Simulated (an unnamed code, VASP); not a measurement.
# AlN in two plane-wave programs, part 2 of 2

One calculation is typed for both programs; each brings its own data sets. How far apart do they land? The cell is taken from a series of runs on this material, whose earlier steps may have relaxed, scaled, displaced or heated it; both programs get it as it stands. Other levels of theory on this material are compared in a session of their own.

VASP 6.6.1 and the unnamed code.

So far: The starting structure; VASP: dielectric response, r2SCAN.

## Step 3: unnamed code: dielectric response, r2SCAN

Level of this step: the unnamed code beside VASP: Kohn-Sham DFT, plane waves, r2SCAN (unnamed code).

The unnamed code runs on its PAW soft_1 files.

The same cell, functional and mesh now go to the unnamed code, which takes its cutoff from its data sets.

Contents of input.yaml:

```yaml
crystal:
  lattice:
    - [0.0, 2.1839935596, 2.1839935596]
    - [2.1839935596, 0.0, 2.1839935596]
    - [2.1839935596, 2.1839935596, 0.0]
  atoms:
    - { symbol: Al, position: [0.0, 0.0, 0.0] }
    - { symbol: "N", position: [0.75, 0.75, 0.75] }
kpoints:
  mp_grid: { grid: [9, 9, 9] }
scf:
  occupations: { method: fixed }
hamiltonian:
  xc: r2scan
  pseudopotentials: { kind: paw, paw: { folder: soft_1 } }
dielectric: {}
```

Started as:

```bash
dft run input.yaml --threads 4 --pin off --max-ram 8192MiB --backend cpu --events-out ev --progress --plain --runs-dir out
```

Numbers of over 12 decimals in the logs are rounded to 6 here.

The log of the run:

```text
Engine: dft, x86_64-unknown-linux-gnu
Pseudopotentials: kind: paw
Pseudopotential: Al, paw, valence charge 3, recommended cutoff 500 eV (meta_gga), soft_1/Al.paw
Pseudopotential: N, paw, valence charge 5, recommended cutoff 500 eV (meta_gga), soft_1/N.paw
Functional definition: r2SCAN
  parameter k0 = 0.174
  parameter k1 = 0.065
  parameter a1 = 4.9479
  exchange = r2scan_x(k0 = k0, k1 = k1, a1 = a1)
  correlation = r2scan_c
Crystal: 2 atoms, lattice volume = 20.835 Å³
Basis set: ecut = 500 eV, 531 PW (Γ), exchange–correlation on 96×96×96 points (64 copies of the dense FFT grid, shifted against one another)
Bands: 8, of which v1, the nominal top of the filled ones, is band 4 counted from 1 (3 counted from 0)
Symmetry: 24 space group operations
k-points: 125 of 729 (irreducible under 4 space group operations, time reversal used)
Non-local potential: Al, projectors of the file, l = 0: 2, l = 1: 2, l = 2: 1
Non-local potential: N, projectors of the file, l = 0: 2, l = 1: 2, l = 2: 1
PAW form: soft (Blöchl's): semilocal exchange-correlation on the pseudo side does not see the compensation charge
PAW frozen core: Al, regenerated for the run's functional (the file was generated under x = pbe(κ = 0.804, μ = 0.219515), c = pbe(β = 0.066725))
PAW frozen core: N, regenerated for the run's functional (the file was generated under x = pbe(κ = 0.804, μ = 0.219515), c = pbe(β = 0.066725))
PAW one-centre angular grid: Al, 302 points (default); XC on 160 Gauss nodes
PAW one-centre angular grid: N, 302 points (default); XC on 160 Gauss nodes
Initial density: superposition of atomic densities (chi_scale 0.1, normalization cell, long waves kept (reshape's long-wave potential 0.00 eV rms))
Initial wavefunctions: pseudopotential atomic-orbital guess
Functional: x = r2scan, c = r2scan; τ floored in thin density (d = 2e-4 eV/Å³)
SCF iter   1: F=—  HF=-929.462578 eV  |F-HF|=—  |Δ(HF+E_count)|=         —  Δρ=1.35e-1  dr2=4.67e0  dr2_τ=5.41e-1  ethr=3.10e-3  ⟨swp⟩=4.1  Hψ=6448  notcnv=0  defer=26
preconditioner: auto → none  [insulator: Δε(μ)=5.653 eV  Ē_g=17.660 eV  n_scr=0 (ndim 8)  ℏωp=23.0 eV  f_vac=0.000  ε∞_Penn≈2.7]
SCF iter   2: F=—  HF=-928.465618 eV  |F-HF|=—  |Δ(HF+E_count)|=   9.97e-1  Δρ=6.56e-2  dr2=4.50e-1  dr2_τ=2.07e-1  ethr=3.10e-3  ⟨swp⟩=2.7  Hψ=3132  notcnv=0  defer=196
SCF iter   3: F=—  HF=-928.434640 eV  |F-HF|=—  |Δ(HF+E_count)|=   3.10e-2  Δρ=2.39e-2  dr2=6.48e-2  dr2_τ=3.67e-3  ethr=3.10e-3  ⟨swp⟩=2.5  Hψ=1875  notcnv=0  defer=240
SCF iter   4: F=—  HF=-928.438447 eV  |F-HF|=—  |Δ(HF+E_count)|=   3.81e-3  Δρ=2.00e-3  dr2=7.85e-4  dr2_τ=3.67e-5  ethr=8.10e-4  ⟨swp⟩=2.7  Hψ=1765  notcnv=0  defer=248
SCF iter   5: F=—  HF=-928.438300 eV  |F-HF|=—  |Δ(HF+E_count)|=   1.48e-4  Δρ=5.84e-4  dr2=8.51e-5  dr2_τ=1.65e-6  ethr=9.81e-6  ⟨swp⟩=3.0  Hψ=1653  notcnv=0  defer=248
SCF iter   6: F=—  HF=-928.438276 eV  |F-HF|=—  |Δ(HF+E_count)|=   2.33e-5  Δρ=2.02e-5  dr2=3.13e-8  dr2_τ=8.34e-9  ethr=1.06e-6  ⟨swp⟩=2.8  Hψ=1493  notcnv=0  defer=3
SCF iter   7: F=—  HF=-928.438277 eV  |F-HF|=—  |Δ(HF+E_count)|=   9.03e-7  Δρ=4.12e-6  dr2=2.51e-9  dr2_τ=1.52e-10  ethr=3.91e-10  ⟨swp⟩=2.0  Hψ=1500  notcnv=0
SCF iter   8: F=-928.438277 eV  HF=-928.438277 eV  |F-HF|=2.50e-12  |Δ(HF+E_count)|=   2.42e-9  Δρ=2.70e-7  dr2=1.47e-11  dr2_τ=1.02e-12  ethr=1.25e-12  ⟨swp⟩=2.1  Hψ=5236  notcnv=0
SCF 1 converged in 8 iterations: F = -928.438277 eV  dr2 = 1.47e-11
  greatest PAW one-centre occupation: 0.797 electrons in one spin orbital (limit 2), on the N atom at site 1 (counted from 0), in its partial waves of l = 0
NSCF: frozen V_eff on 6 k-points
DFPT response loops at Γ: preconditioner auto → none (the input reference at scf.mixing.eps_inf says where Resta's filter doesn't serve); β = 0.50; Broyden in place of MSR1
── the response to a field inside a basis, on 10×10×10 k-points: an SCF that follows is theirs, and a resumed run solves both again ──
Bands: 5, of which v1, the nominal top of the filled ones, is band 4 counted from 1 (3 counted from 0)
k-points: 110 of 1000 (irreducible under 6 space group operations, time reversal used)
Initial density: handed on by an earlier stage of this run
Initial wavefunctions: pseudopotential atomic-orbital guess (no wavefunctions were taken with the density)
Eigensolver: Dense (110 Hₖ)
SCF iter   1: F=—  HF=-928.437828 eV  |F-HF|=—  |Δ(HF+E_count)|=         —  Δρ=1.04e-4  dr2=4.16e-7  dr2_τ=4.25e-7  ethr=1.00e-1
preconditioner: auto → none  [insulator: Δε(μ)=4.103 eV  Ē_g=12.335 eV  n_scr=0 (ndim 8)  ℏωp=23.0 eV  f_vac=0.000  ε∞_Penn≈4.5]
SCF iter   2: F=—  HF=-928.437829 eV  |F-HF|=—  |Δ(HF+E_count)|=   9.14e-7  Δρ=5.43e-5  dr2=1.17e-7  dr2_τ=4.32e-8  ethr=5.20e-9
SCF iter   3: F=-928.437829 eV  HF=-928.437829 eV  |F-HF|=2.58e-8  |Δ(HF+E_count)|=   1.71e-7  Δρ=1.43e-5  dr2=3.65e-8  dr2_τ=5.11e-9  ethr=1.46e-9
SCF 1 converged in 3 iterations: F = -928.437829 eV  dr2 = 3.65e-8
DFPT response loops at Γ: mixed as the last ones told, above
SCF converged after 8 iterations
Free energy (F): -928.438277 eV
Harris-Foulkes:  -928.438277 eV  (|F-HF|=2.50e-12)
Internal energy: -928.438277 eV  (E = F + TS)
E sigma→0 (E₀):  -928.438277 eV
Fermi energy:    6.695666 eV
--- Per-component energies (eV) ---
  E_band       = 11.424356
  E_kinetic    = 157.692029
  E_local      = -209.891554  (includes V_loc(G=0)·N_el)
  E_nonlocal   = 43.636013
  E_hartree    = 78.069908
  E_xc         = -96.267150
  E_vxc        = -117.830827  (∫ρ·V_xc dr)
  E_paw        = -604.984284  (= ΣΔE_a)
  E_vpaw       = -24.603212  (= ΣTr[D̂ρ^β])
  E_aug_tail   = -0.000010  (compensation charges beyond the density's cutoff)
  E_vtau       = 6.282155  (kinetic-family band-sum trace: ∫τ·v_τ [+ j·A + Jᵃ·Aᵃ] dr)
  E_ewald      = -296.603555
  E_core_change = -0.089673  (= ΣΔE_core)
  E_smearing   = -0.000000  (= −TS)
  E_closure    = -0.000000  (closes the sum)
  Σ components = -928.438277   (vs F -928.438277, Δ=0.00e0)
--- Band table (eV; the first three rows and the last of 125) ---
  k-point 0: bands = ["-9.0456", "6.6957", "6.6957", "6.6957", "11.5411", "20.2240", "20.2240", "20.2240"]
  k-point 1: bands = ["-8.8659", "5.7319", "6.6319", "6.6319", "12.3314", "19.7649", "20.3822", "20.3822"]
  k-point 2: bands = ["-8.3643", "3.8826", "6.4792", "6.4792", "13.6157", "18.8657", "20.1119", "20.1119"]
  k-point 124: bands = ["-6.8418", "2.2190", "3.8511", "5.5988", "14.3822", "17.4253", "19.2185", "20.7399"]
--- Dielectric response (ions clamped): 3 representative field directions + reference, inside a basis on a mesh of 1000 k-points (Σ response iterations 15) ---
  ε∞ (high-frequency dielectric tensor):
        4.258747     0.000000     0.000000
        0.000000     4.258747     0.000000
        0.000000     0.000000     4.258747
  Born effective charges Z* (e; rows j = field, columns β = displacement):
    site 0:
         2.54407    0.00000    0.00000
        -0.00000    2.54407    0.00000
         0.00000    0.00000    2.54407
    site 1:
        -2.54407   -0.00000   -0.00000
         0.00000   -2.54407   -0.00000
        -0.00000   -0.00000   -2.54407
  Z* charge neutrality: 3.822e-5 e pre-enforcement
  solved inside a basis spanned on kpoints, on 10×10×10 k-points, its susceptibility summed on 14×14×14: ε∞ is read to err by 1.1e-2, Z* by 8.1e-3 e (field_mesh: kpoints solves on kpoints); Z* is corrected for what the basis lacks
```

Wall time 14 s (4 threads of Intel Xeon at 2.70GHz, shared host); peak memory 0.6 GiB.

## Step 4: Comparison

Known differences besides the potentials themselves: VASP keeps PBE cores, the unnamed code makes them for the functional; fixed occupations in the unnamed code, narrow Gaussian smearing in VASP; VASP's response is taken on the typed mesh, the unnamed code refines its own for the field response alone; the cutoff is 500 eV in the unnamed code and 580 eV in VASP; VASP takes ε∞ from a finite field, the unnamed code from linear response. Total energies have different zeros and are not compared.

Both answers:

```tsv
quantity	unnamed code	VASP	difference
ε∞ xx	4.26	4.24	+0.35 %
ε∞ yy	4.26	4.24	+0.35 %
ε∞ zz	4.26	4.24	+0.35 %
```

## Step 5: Summary of results

```yaml
difference_in_eps_infinity_xx_dielectric_response_r2scan: 0.35 %
```

The difference in ε∞ xx is 0.35 % (dielectric response, r2SCAN), within the 5 % picked in this series as the mark of a large difference. 3 further pairs of this series are not shown here. Such differences can come from data sets, numerical settings and the points named under the comparisons, not from the functional's error against experiment.

[Lines on the potential files, build, host, timing and source positions are cut from VASP's logs without a mark.]

[Logs are printed without paths, hosts, clocks, repeated set-up lines and the standing remarks that a program may print on its own settings, such as how far it seeks lower states.]

[Hosts, paths, dates, database ids (printed as entryN), source tags and the programs' standing remarks are cut or masked in the printed files.]

[VASP runs that did not converge can be left out without a line of their own.]
